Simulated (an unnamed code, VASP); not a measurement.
# P2W: VASP beside the unnamed code

Aim: how closely do two programs agree when they are given the same cell, functional and k mesh? The cell comes out of the VASP series on this material, whose earlier steps may have relaxed, scaled or displaced it; both programs get it as it stands.

Program: the unnamed code. Level of theory: plane waves, with VASP 6.6.1 beside it; relaxation of cell and atoms at PBEsol. Results are calculated unless marked as measured.

### Step 1. Set-up

It takes space group Cmc2_1 (No. 36, orthorhombic). Conventional cell: a = 3.147 Å, b = 11.139 Å, c = 4.950 Å, α = 90.00°, β = 90.00°, γ = 90.00°. Nearest to W lie 7 P at 2.47 to 2.48 Å. Nearest to P lie 1 P at 2.16 Å and 3 W at 2.48 Å. P has 1 P at 2.16 Å and 4 W at 2.47 to 2.48 Å nearest. Farther neighbours are not listed.

### Step 2. VASP: relaxation of cell and atoms, PBEsol

The relaxed volume is the usual yardstick between codes: its relative difference is about their pressure difference at one cell divided by the bulk modulus.

Lines of VASP's logs that name or quote its potential files are left out.

Input file INCAR:

```
SYSTEM = P2W
PREC = Accurate
ENCUT = 450
EDIFF = 1E-06
NELM = 100
ISMEAR = 1
SIGMA = 0.15
LREAL = .FALSE.
ALGO = Normal
GGA = PS
NBANDS = 22
LORBIT = 11
LWAVE = .FALSE.
LCHARG = .FALSE.
KPAR = 4
IBRION = 2
NSW = 50
ISIF = 3
EDIFFG = -0.004
```

Input file POSCAR:

```
P2W
1.0
    1.5736427584     -5.5692820866      0.0000000000
    1.5736427584      5.5692820866      0.0000000000
    0.0000000000      0.0000000000      4.9496552062
W P
2 4
Direct
    0.0932360706      0.9067639294      0.5004196639
    0.9067639294      0.0932360706      0.0004196639
    0.2969187769      0.7030812231      0.2994539576
    0.7030812231      0.2969187769      0.7994539576
    0.4297817786      0.5702182214      0.6171263785
    0.5702182214      0.4297817786      0.1171263785
```

Input file KPOINTS:

```
Automatic mesh
0
Gamma
10 10 6
0 0 0
```

Potentials, in the order of the species: W and P (PBE family, release 64).

Started as:

```console
$ mpirun -np 4 vasp_std
```

Numbers of over 12 decimals in the logs are rounded to 6 here.

The log of the run:

```text
[banner, memory and clock lines left out]
running    4 mpi-ranks, on    1 nodes
 distrk:  each k-point on    1 cores,    4 groups
 distr:  one band on    1 cores,    1 groups

 POSCAR found type information on POSCAR W P
 POSCAR found :  2 types and       6 ions
|                                                                             |
|               ----> ADVICE to this user running VASP <----                  |
|                                                                             |
|     You enforced a specific xc type in the INCAR file but a different       |
|     [... a line on the potential file left out ...]
|     I HOPE YOU KNOW WHAT YOU ARE DOING!                                     |
|                                                                             |

 LDA part: xc-table for (Slater+PW92), standard interpolation
 POSCAR, INCAR and KPOINTS ok, starting setup
 FFT: planning ... GRIDC
 FFT: planning ... GRID_SOFT
 FFT: planning ... GRID
 WAVECAR not read
 entering main loop
       N       E                     dE             d eps       ncg     rms          rms(c)
DAV:   1     0.102147365973E+03    0.10215E+03   -0.12843E+04  5456   0.115E+03
DAV:   2    -0.459869261627E+02   -0.14813E+03   -0.13896E+03  6976   0.252E+02
DAV:   3    -0.553394246518E+02   -0.93525E+01   -0.90055E+01  7544   0.555E+01
DAV:   4    -0.555412437563E+02   -0.20182E+00   -0.20056E+00  7416   0.864E+00
DAV:   5    -0.555455937687E+02   -0.43500E-02   -0.43460E-02  7480   0.117E+00    0.380E+01
DAV:   6    -0.539878482267E+02    0.15577E+01   -0.67785E+00  8378   0.130E+01    0.159E+01
DAV:   7    -0.537448128179E+02    0.24304E+00   -0.12371E+00  7328   0.666E+00    0.914E+00
DAV:   8    -0.536692140516E+02    0.75599E-01   -0.22308E-01  7694   0.304E+00    0.666E-01
DAV:   9    -0.536685871398E+02    0.62691E-03   -0.16865E-02  7134   0.752E-01    0.488E-01
DAV:  10    -0.536683820073E+02    0.20513E-03   -0.15193E-03  6942   0.230E-01    0.237E-01
DAV:  11    -0.536683346922E+02    0.47315E-04   -0.34540E-04  7348   0.106E-01    0.672E-02
DAV:  12    -0.536683395869E+02   -0.48947E-05   -0.61437E-05  6954   0.519E-02    0.184E-02
DAV:  13    -0.536683377047E+02    0.18822E-05   -0.45354E-06  6704   0.126E-02    0.900E-03
DAV:  14    -0.536683370566E+02    0.64802E-06   -0.14010E-06  4912   0.746E-03
   1 F= -.53668337E+02 E0= -.53668033E+02  d E =-.536683E+02
 curvature:   0.00 expect dE= 0.000E+00 dE for cont linesearch  0.000E+00
 trial: gam= 0.00000 g(F)=  0.878E-06 g(S)=  0.302E-05 ort = 0.000E+00 (trialstep = 0.100E+01)
 search vector abs. value=  0.390E-05
 reached required accuracy - stopping structural energy minimisation
```

OUTCAR, selected parts (step 2):

```text
ion  position               nearest neighbor table
   1  0.093  0.907  0.500-   5 2.47   5 2.47   3 2.48   6 2.48   6 2.48   4 2.48   4 2.48   2 3.23
                             2 3.23
   2  0.907  0.093  0.000-   6 2.47   6 2.47   4 2.48   5 2.48   5 2.48   3 2.48   3 2.48   1 3.23
                             1 3.23
   3  0.297  0.703  0.299-   5 2.16   1 2.48   2 2.48   2 2.48
   4  0.703  0.297  0.799-   6 2.16   2 2.48   1 2.48   1 2.48
   5  0.430  0.570  0.617-   3 2.16   1 2.47   1 2.47   2 2.48   2 2.48   6 2.93   6 2.93
   6  0.570  0.430  0.117-   4 2.16   2 2.47   2 2.47   1 2.48   1 2.48   5 2.93   5 2.93

  LATTYP: Found a base centered orthorhombic cell.
 ALAT       =     3.1472855168
 B/A-ratio  =     3.5391019066
 C/A-ratio  =     1.5726743506

 Subroutine GETGRP returns: Found  4 space group operations
 (whereof  2 operations were pure point group operations)

The static configuration has the point symmetry C_1h.
 The point group associated with its full space group is C_2v.

 Found    124 irreducible k-points:

   k-points           NKPTS =    124   k-points in BZ     NKDIM =    124   number of bands    NBANDS=     22

   dimension x,y,z NGX =    40 NGY =   40 NGZ =   36
   dimension x,y,z NGXF=    80 NGYF=   80 NGZF=   72

   ENCUT  =  450.0 eV  33.07 Ry    5.75 a.u.  10.01 10.01  8.56*2*pi/ulx,y,z

   NELECT =      32.0000    total number of electrons

 k-points in reciprocal lattice and weights: Automatic mesh
   0.00000000  0.00000000  0.00000000       0.002
   0.10000000  0.00000000  0.00000000       0.007
   0.20000000  0.00000000  0.00000000       0.007
   0.30000000 -0.00000000  0.00000000       0.007
   0.40000000 -0.00000000  0.00000000       0.007
   0.50000000 -0.00000000  0.00000000       0.003
   0.10000000  0.10000000  0.00000000       0.003
   0.20000000  0.10000000  0.00000000       0.007
   0.30000000  0.10000000  0.00000000       0.007
[...]
-0.40000000  0.40000000  0.50000000       0.003
   0.50000000  0.50000000  0.50000000       0.002

 average (electrostatic) potential at core
       1 -36.0391       2 -36.0391       3 -79.6694       4 -79.6694       5 -79.9546
       6 -79.9546

 E-fermi :   9.2858

 k-point     1 :       0.0000    0.0000    0.0000
  band No.  band energies     occupation
    ...
     12       6.7591      2.00000
     13       7.1365      2.00000
     14       7.7407      2.00000
     15       8.0185      2.00000
     16       8.3943      2.00000
     17       9.5835     -0.01682
     18      10.6349     -0.00000
     19      10.6458     -0.00000
     20      11.3103     -0.00000
     21      12.1647     -0.00000
    ...

 k-point     2 :       0.1000    0.0000    0.0000
  band No.  band energies     occupation
    ...
     12       6.7043      2.00000
     13       7.0020      2.00000
     14       7.6673      2.00000
     15       8.1904      2.00000
     16       8.6395      2.00000
     17       9.9639     -0.00000
     18      10.3950     -0.00000
     19      10.9988     -0.00000
     20      11.4053     -0.00000
     21      12.0657     -0.00000
    ...

 k-point     3 :       0.2000    0.0000    0.0000
  band No.  band energies     occupation
    ...
     12       6.4155      2.00000
     13       6.7002      2.00000
     14       7.2697      2.00000
     15       8.3381      2.00000
     16       9.0802      2.06558
     17      10.0841     -0.00000
     18      10.3061     -0.00000
     19      11.4071     -0.00000
     20      11.6945     -0.00000
     21      12.3627      0.00000
    ...

  Total       -0.0026920     -0.0177869     -0.0071952      0.0000000      0.0000000      0.0000000
  in kB       -0.0497137     -0.3284732     -0.1328753      0.0000000      0.0000000      0.0000000
  external PRESSURE =      -0.1703541 kB  Pullay stress =       0.0000000 kB

  energy-cutoff  :      450.00
  volume of cell :       86.76
      direct lattice vectors                 reciprocal lattice vectors
     1.573642758 -5.569282087  0.000000000     0.317734122 -0.089778178  0.000000000
     1.573642758  5.569282087  0.000000000     0.317734122  0.089778178  0.000000000
     0.000000000  0.000000000  4.949655206     0.000000000  0.000000000  0.202034275

 POSITION                                       TOTAL-FORCE (eV/Angst)
 -----------------------------------------------------------------------------------
      1.57364      4.53077      2.47690         0.000000      0.000469      0.000041
      1.57364     -4.53077      0.00208         0.000000     -0.000469      0.000041
      1.57364      2.26203      1.48219         0.000000     -0.000158     -0.001836
      1.57364     -2.26203      3.95702         0.000000      0.000158     -0.001836
      1.57364      0.78213      3.05456         0.000000      0.001503      0.001795
      1.57364     -0.78213      0.57974         0.000000     -0.001503      0.001795
 -----------------------------------------------------------------------------------
    total drift:                               -0.000000      0.000000      0.000629

  FREE ENERGIE OF THE ION-ELECTRON SYSTEM (eV)
  ---------------------------------------------------
  free  energy   TOTEN  =       -53.6683370566 eV

  energy  without entropy=      -53.6674240473  energy(sigma->0) =      -53.66803272

 reached required accuracy - stopping structural energy minimisation

 total charge
# of ion       s       p       d       tot
------------------------------------------
    1        0.562   0.686   4.468   5.716
    2        0.562   0.686   4.468   5.716
    3        1.030   1.454   0.000   2.484
    4        1.030   1.454   0.000   2.484
    5        1.022   1.465   0.000   2.487
    6        1.022   1.465   0.000   2.487
--------------------------------------------------
tot          5.228   7.209   8.936  21.373

[... 3 further parts left out ...]
```

The data set W keeps the semicore shell frozen, which is cheaper and a little less accurate. The run keeps the 4 symmetry operations of its start, so it cannot find a distortion of lower symmetry.

### Step 3. The unnamed code: relaxation of cell and atoms, PBEsol

The unnamed code runs on its default PAW (the set named soft_2) files.

The same cell, functional, mesh and smearing now go to the unnamed code, which takes its cutoff from its data sets.

Input file input.yaml:

```yaml
crystal:
  lattice:
    - [1.5736427584, -5.5692820866, 0.0]
    - [1.5736427584, 5.5692820866, 0.0]
    - [0.0, 0.0, 4.9496552062]
  atoms:
    - { symbol: W, position: [0.0932360706, 0.9067639294, 0.5004196639] }
    - { symbol: W, position: [0.9067639294, 0.0932360706, 0.0004196639] }
    - { symbol: P, position: [0.2969187769, 0.7030812231, 0.2994539576] }
    - { symbol: P, position: [0.7030812231, 0.2969187769, 0.7994539576] }
    - { symbol: P, position: [0.4297817786, 0.5702182214, 0.6171263785] }
    - { symbol: P, position: [0.5702182214, 0.4297817786, 0.1171263785] }
hamiltonian:
  xc: pbesol
  pseudopotentials: { kind: paw }
kpoints:
  mp_grid: { grid: [10, 10, 6] }
scf:
  occupations: { method: methfessel_paxton, width: 0.15 }
relax:
  f_tol: 0.01
  max_steps: 60
  cell: { stress_tol: 0.05 }
output:
  forces: true
  stress: true
```

Started as:

```console
$ dft run input.yaml --threads 4 --pin off --max-ram 9216MiB --backend cpu --events-out ev --progress --plain --runs-dir out
```

The log of the run:

```text
Engine: dft, x86_64-unknown-linux-gnu
Pseudopotentials: kind: paw
Pseudopotential: W, paw, valence charge 14, recommended cutoff 420 eV (normal), W.paw
Pseudopotential: P, paw, valence charge 5, recommended cutoff 420 eV (normal), P.paw
Functional definition: PBEsol
  exchange = pbesol_x
  correlation = pbesol_c
Crystal: 6 atoms, lattice volume = 86.758 Å³
Basis set: ecut = 420 eV, 1723 PW (Γ), exchange–correlation on 80×80×72 points (8 copies of the dense FFT grid, shifted against one another)
Bands: 30, of which v1, the nominal top of the filled ones, is band 24 counted from 1 (23 counted from 0)
Symmetry: 4 space group operations
Space group: Cmc21 (ITA 36), of the structure as read, at distance tolerance 4.4e-5 Å
k-points: 124 of 600 (time reversal used)
Non-local potential: W, projectors of the file, l = 0: 3, l = 1: 2, l = 2: 2, l = 3: 1
Non-local potential: P, projectors of the file, l = 0: 2, l = 1: 2, l = 2: 2
PAW form: soft (Blöchl's): semilocal exchange-correlation on the pseudo side does not see the compensation charge
PAW frozen core: W, regenerated for the run's functional, and the local potential with it (the file was generated under x = pbe(κ = 0.804, μ = 0.219515), c = pbe(β = 0.066725))
PAW frozen core: P, regenerated for the run's functional, and the local potential with it (the file was generated under x = pbe(κ = 0.804, μ = 0.219515), c = pbe(β = 0.066725))
PAW one-centre angular grid: W, 590 points (default); XC on 64 Gauss nodes
PAW one-centre angular grid: P, 110 points (default); XC on 64 Gauss nodes
Initial density: superposition of atomic densities (neutral atoms: chi_scale 0, normalization atom), corrected by the library's trained network
Initial wavefunctions: pseudopotential atomic-orbital guess
Functional: x = pbesol(κ = 0.804, μ = 0.123457), c = pbesol(β = 0.046)
SCF iter   1: F=—  HF=-23476.232491 eV  |F-HF|=—  |Δ(HF+E_count)|=         —  Δρ=8.66e-3  dr2=7.93e-2  ethr=1.77e-3  ⟨swp⟩=5.7  Hψ=17533  notcnv=0
preconditioner: auto → Kerker (q_TF=auto, 2.472 Å⁻¹)  [metal: Δε(μ)=0.019 eV  Ē_g=8.046 eV  σ=0.150 eV  W_gap=0.10  n_scr=22 (ndim 8)  ℏωp=22.6 eV  f_vac=0.000  D(μ)=1.28/eV (n_scr^D=4)]
SCF iter   2: F=—  HF=-23476.219350 eV  |F-HF|=—  |Δ(HF+E_count)|=   1.31e-2  S|Δr|=    0.00e0  Δρ=3.87e-3  dr2=9.52e-3  ethr=1.65e-4  ⟨swp⟩=1.5  Hψ=4922  notcnv=0
SCF iter   3: F=—  HF=-23476.218128 eV  |F-HF|=—  |Δ(HF+E_count)|=   1.22e-3  S|Δr|=    0.00e0  Δρ=1.36e-3  dr2=1.25e-3  ethr=1.98e-5  ⟨swp⟩=2.7  Hψ=5519  notcnv=0
SCF iter   4: F=—  HF=-23476.217895 eV  |F-HF|=—  |Δ(HF+E_count)|=   2.33e-4  S|Δr|=    0.00e0  Δρ=1.65e-4  dr2=2.62e-5  ethr=2.60e-6  ⟨swp⟩=2.0  Hψ=5140  notcnv=0
SCF iter   5: F=—  HF=-23476.217894 eV  |F-HF|=—  |Δ(HF+E_count)|=   8.54e-7  S|Δr|=    0.00e0  Δρ=3.52e-5  dr2=1.33e-6  ethr=5.45e-8  ⟨swp⟩=2.0  Hψ=5462  notcnv=0
SCF iter   6: F=-23476.217894 eV  HF=-23476.217894 eV  |F-HF|=1.93e-8  |Δ(HF+E_count)|=   1.24e-7  S|Δr|=    0.00e0  Δρ=7.04e-6  dr2=5.52e-8  ethr=2.08e-10  ⟨swp⟩=5.0  Hψ=14594  notcnv=0
SCF 1 converged in 6 iterations: F = -23476.217894 eV  dr2 = 5.52e-8
  greatest PAW one-centre occupation: 1.000 electrons in one spin orbital (limit 2), on the W atom at site 1 (counted from 0), in its partial waves of l = 0
relax step   1: F+E_penalty+E_count = -23476.21789421 eV  Δ(F+E_penalty+E_count) = +0.000e0 eV  max|allowed force component| = 2.088e-2 eV/Å  Δτ_max = 0.0000 Å  P = +0.176 GPa  Ω = 86.758 Å³  (6 SCF iters, dr2 threshold 1.00e-7 eV, accepted)
[...]
relax step   2: F+E_penalty+E_count = -23476.21777254 eV  Δ(F+E_penalty+E_count) = +1.217e-4 eV  max|allowed force component| = 1.944e-2 eV/Å  Δτ_max = 0.0026 Å  P = -0.051 GPa  Ω = 86.899 Å³  energy of the carried Pulay correction = -4.370e-5 eV  (4 SCF iters, dr2 threshold 2.32e-7 eV, rejected (line search))
[...]
relax step   3: F+E_penalty+E_count = -23476.21800237 eV  Δ(F+E_penalty+E_count) = -1.082e-4 eV  max|allowed force component| = 5.935e-3 eV/Å  Δτ_max = 0.0013 Å  P = +0.018 GPa  Ω = 86.841 Å³  energy of the carried Pulay correction = -2.567e-5 eV  (6 SCF iters, accepted)
[...]
relax step   4: F+E_penalty+E_count = -23476.21803170 eV  Δ(F+E_penalty+E_count) = -2.932e-5 eV  max|allowed force component| = 5.931e-3 eV/Å  Δτ_max = 0.0000 Å  P = +0.018 GPa  Ω = 86.841 Å³  stress off target by 3.19e-2 GPa  SCF on the basis re-selected at this cell (its energy is not comparable with the rows above)  (4 SCF iters)
basis re-selected at this cell: Δ(F+E_penalty+E_count) = -2.932e-5 eV, ΔP = +0.000 GPa vs the last step (what re-selecting the basis moved, of the pressure what is left beyond the Pulay correction that the steps carried, after the strain that the cell walked since its last selection, with what the two solves' SCF thresholds leave and, on support functions, any second-order correction that the steps lacked; it is no m [...]
SCF converged after 4 iterations
Stability not checked: this state was not tested for a lower state beside it, because cold or Methfessel-Paxton smearing, or corrected tetrahedra, fill the levels in a way that the test cannot read (fill_not_monotonic; see scf.lower_state_search)
Free energy (F): -23476.218032 eV
Harris-Foulkes:  -23476.218032 eV  (|F-HF|=1.09e-11)
Internal energy: -23476.217108 eV  (E = F + TS)
E sigma→0 (E₀):  -23476.217801 eV
Entropy (-TS):   -0.000923 eV (-0.154 meV/atom)
Fermi energy:    15.591492 eV
--- Per-component energies (eV) ---
  E_band       = -191.887503
  E_kinetic    = 1199.740448
  E_local      = -2094.665500  (includes V_loc(G=0)·N_el)
  E_nonlocal   = 141.164374
  E_hartree    = 789.320683
  E_xc         = -782.341460
  E_vxc        = -730.451591  (∫ρ·V_xc dr)
  E_paw        = -19089.502443  (= ΣΔE_a)
  E_vpaw       = -286.316397  (= ΣTr[D̂ρ^β])
  E_aug_tail   = -0.000106  (compensation charges beyond the density's cutoff)
  E_ewald      = -3640.561072
  E_core_change = 0.627969  (= ΣΔE_core)
  E_smearing   = -0.000923  (= −TS)
  E_closure    = -0.000000  (closes the sum)
  Σ components = -23476.218032   (vs F -23476.218032, Δ=0.00e0)
--- Forces (eV/Å), atoms counted from 1 ---
  atom   1  W      0.00000000     0.00097993    -0.00012917
  atom   2  W      0.00000000    -0.00097993    -0.00012917
  atom   3  P      0.00000000     0.00593059    -0.00496707
  atom   4  P     -0.00000000    -0.00593059    -0.00496707
  atom   5  P      0.00000000    -0.00532525     0.00509626
  atom   6  P     -0.00000000     0.00532525     0.00509626
  max |Σ_I F_I| component: 2.67e-8 eV/Å
--- Stress (GPa, compression-positive) ---
       -0.008641      -0.000000      -0.000000
       -0.000000       0.031196       0.000000
       -0.000000       0.000000       0.031857
  P = ⅓ Tr σ = 0.0181 GPa (0.181 kbar)
--- Relaxed structure (3 steps of the walk, 2 accepted, 1 SCFs on fresh bases) ---
  F+E_penalty+E_count = -23476.21803170 eV   max|allowed force component| = 5.931e-3 eV/Å   (the final SCF, on the basis selected at the relaxed cell)
  cell:  # Å, volume = 86.8408 Å³
    - [1.575266, -5.568001, -1.0333004501510054e-19]
    - [1.575266, 5.568001, -1.0333004501510066e-19]
    - [-3.2500902287752284e-19, 0, 4.950405]
  atoms:
    - { symbol: W, position: [0.093237, 0.906763, 0.500370] }
    - { symbol: W, position: [0.906763, 0.093237, 0.000370221] }
    - { symbol: P, position: [0.296977, 0.703023, 0.299331] }
    - { symbol: P, position: [0.703023, 0.296977, 0.799331] }
    - { symbol: P, position: [0.429869, 0.570131, 0.617299] }
    - { symbol: P, position: [0.570131, 0.429869, 0.117299] }
```

Run time: 13 s. Hardware: 4 threads of Intel Xeon Platinum 8559C (Emerald Rapids), shared host; peak memory 0.66 GiB; 48 s of CPU time.

### Step 4. Differences

Known differences besides the PAW data sets themselves: both relaxations stop at a tolerance, which leaves soft axes loose, and VASP keeps its plane-wave basis; the data sets hold 48 valence electrons in the unnamed code (default PAW (the set named soft_2) files) and 32 in VASP; the cutoff is 420 eV in the unnamed code and 450 eV in VASP; the unnamed code makes its cores anew for this functional, VASP keeps those of its PBE data sets; VASP leaves aspherical gradient terms in its spheres out (LASPH is not set), the unnamed code keeps them; the unnamed code adds a Pulay correction to the stress that steers its cell, VASP none. Total energies have different zeros and are not compared.

Both answers:

```
                                         quantity  unnamed  VASP  difference
                                      volume (Å³)   86.84  86.76     +0.10 %
edge a after relaxation, in the typed setting (Å)   5.787  5.787     -0.01 %
edge c after relaxation, in the typed setting (Å)   4.950  4.950     +0.01 %
```

The walks stopped with 0.02 GPa left in the unnamed code and -0.02 GPa in VASP; each walk ends within a tolerance, so the volume difference is uncertain by about these residues over the bulk modulus, most in soft cells.

### Step 5. What came out

```yaml
difference_in_volume_relaxation_of_cell_and_atoms_pbesol: 0.095 %
```

**Reading.** The difference in volume is 0.095 % (relaxation of cell and atoms, PBEsol), within the 1.2 % picked in this series as the mark of a large difference, as far as the stopping tolerances let one tell. How closely two codes agree says nothing of how well the functional describes the real material.

[Lines on the potential files, build, host, timing and source positions are cut from VASP's logs without a mark.]

[Logs are printed without paths, hosts, clocks, repeated set-up lines and the standing remarks that a program may print on its own settings, such as how far it seeks lower states.]

[Hosts, paths, dates, database ids (printed as entryN), source tags and the programs' standing remarks are cut or masked in the printed files.]
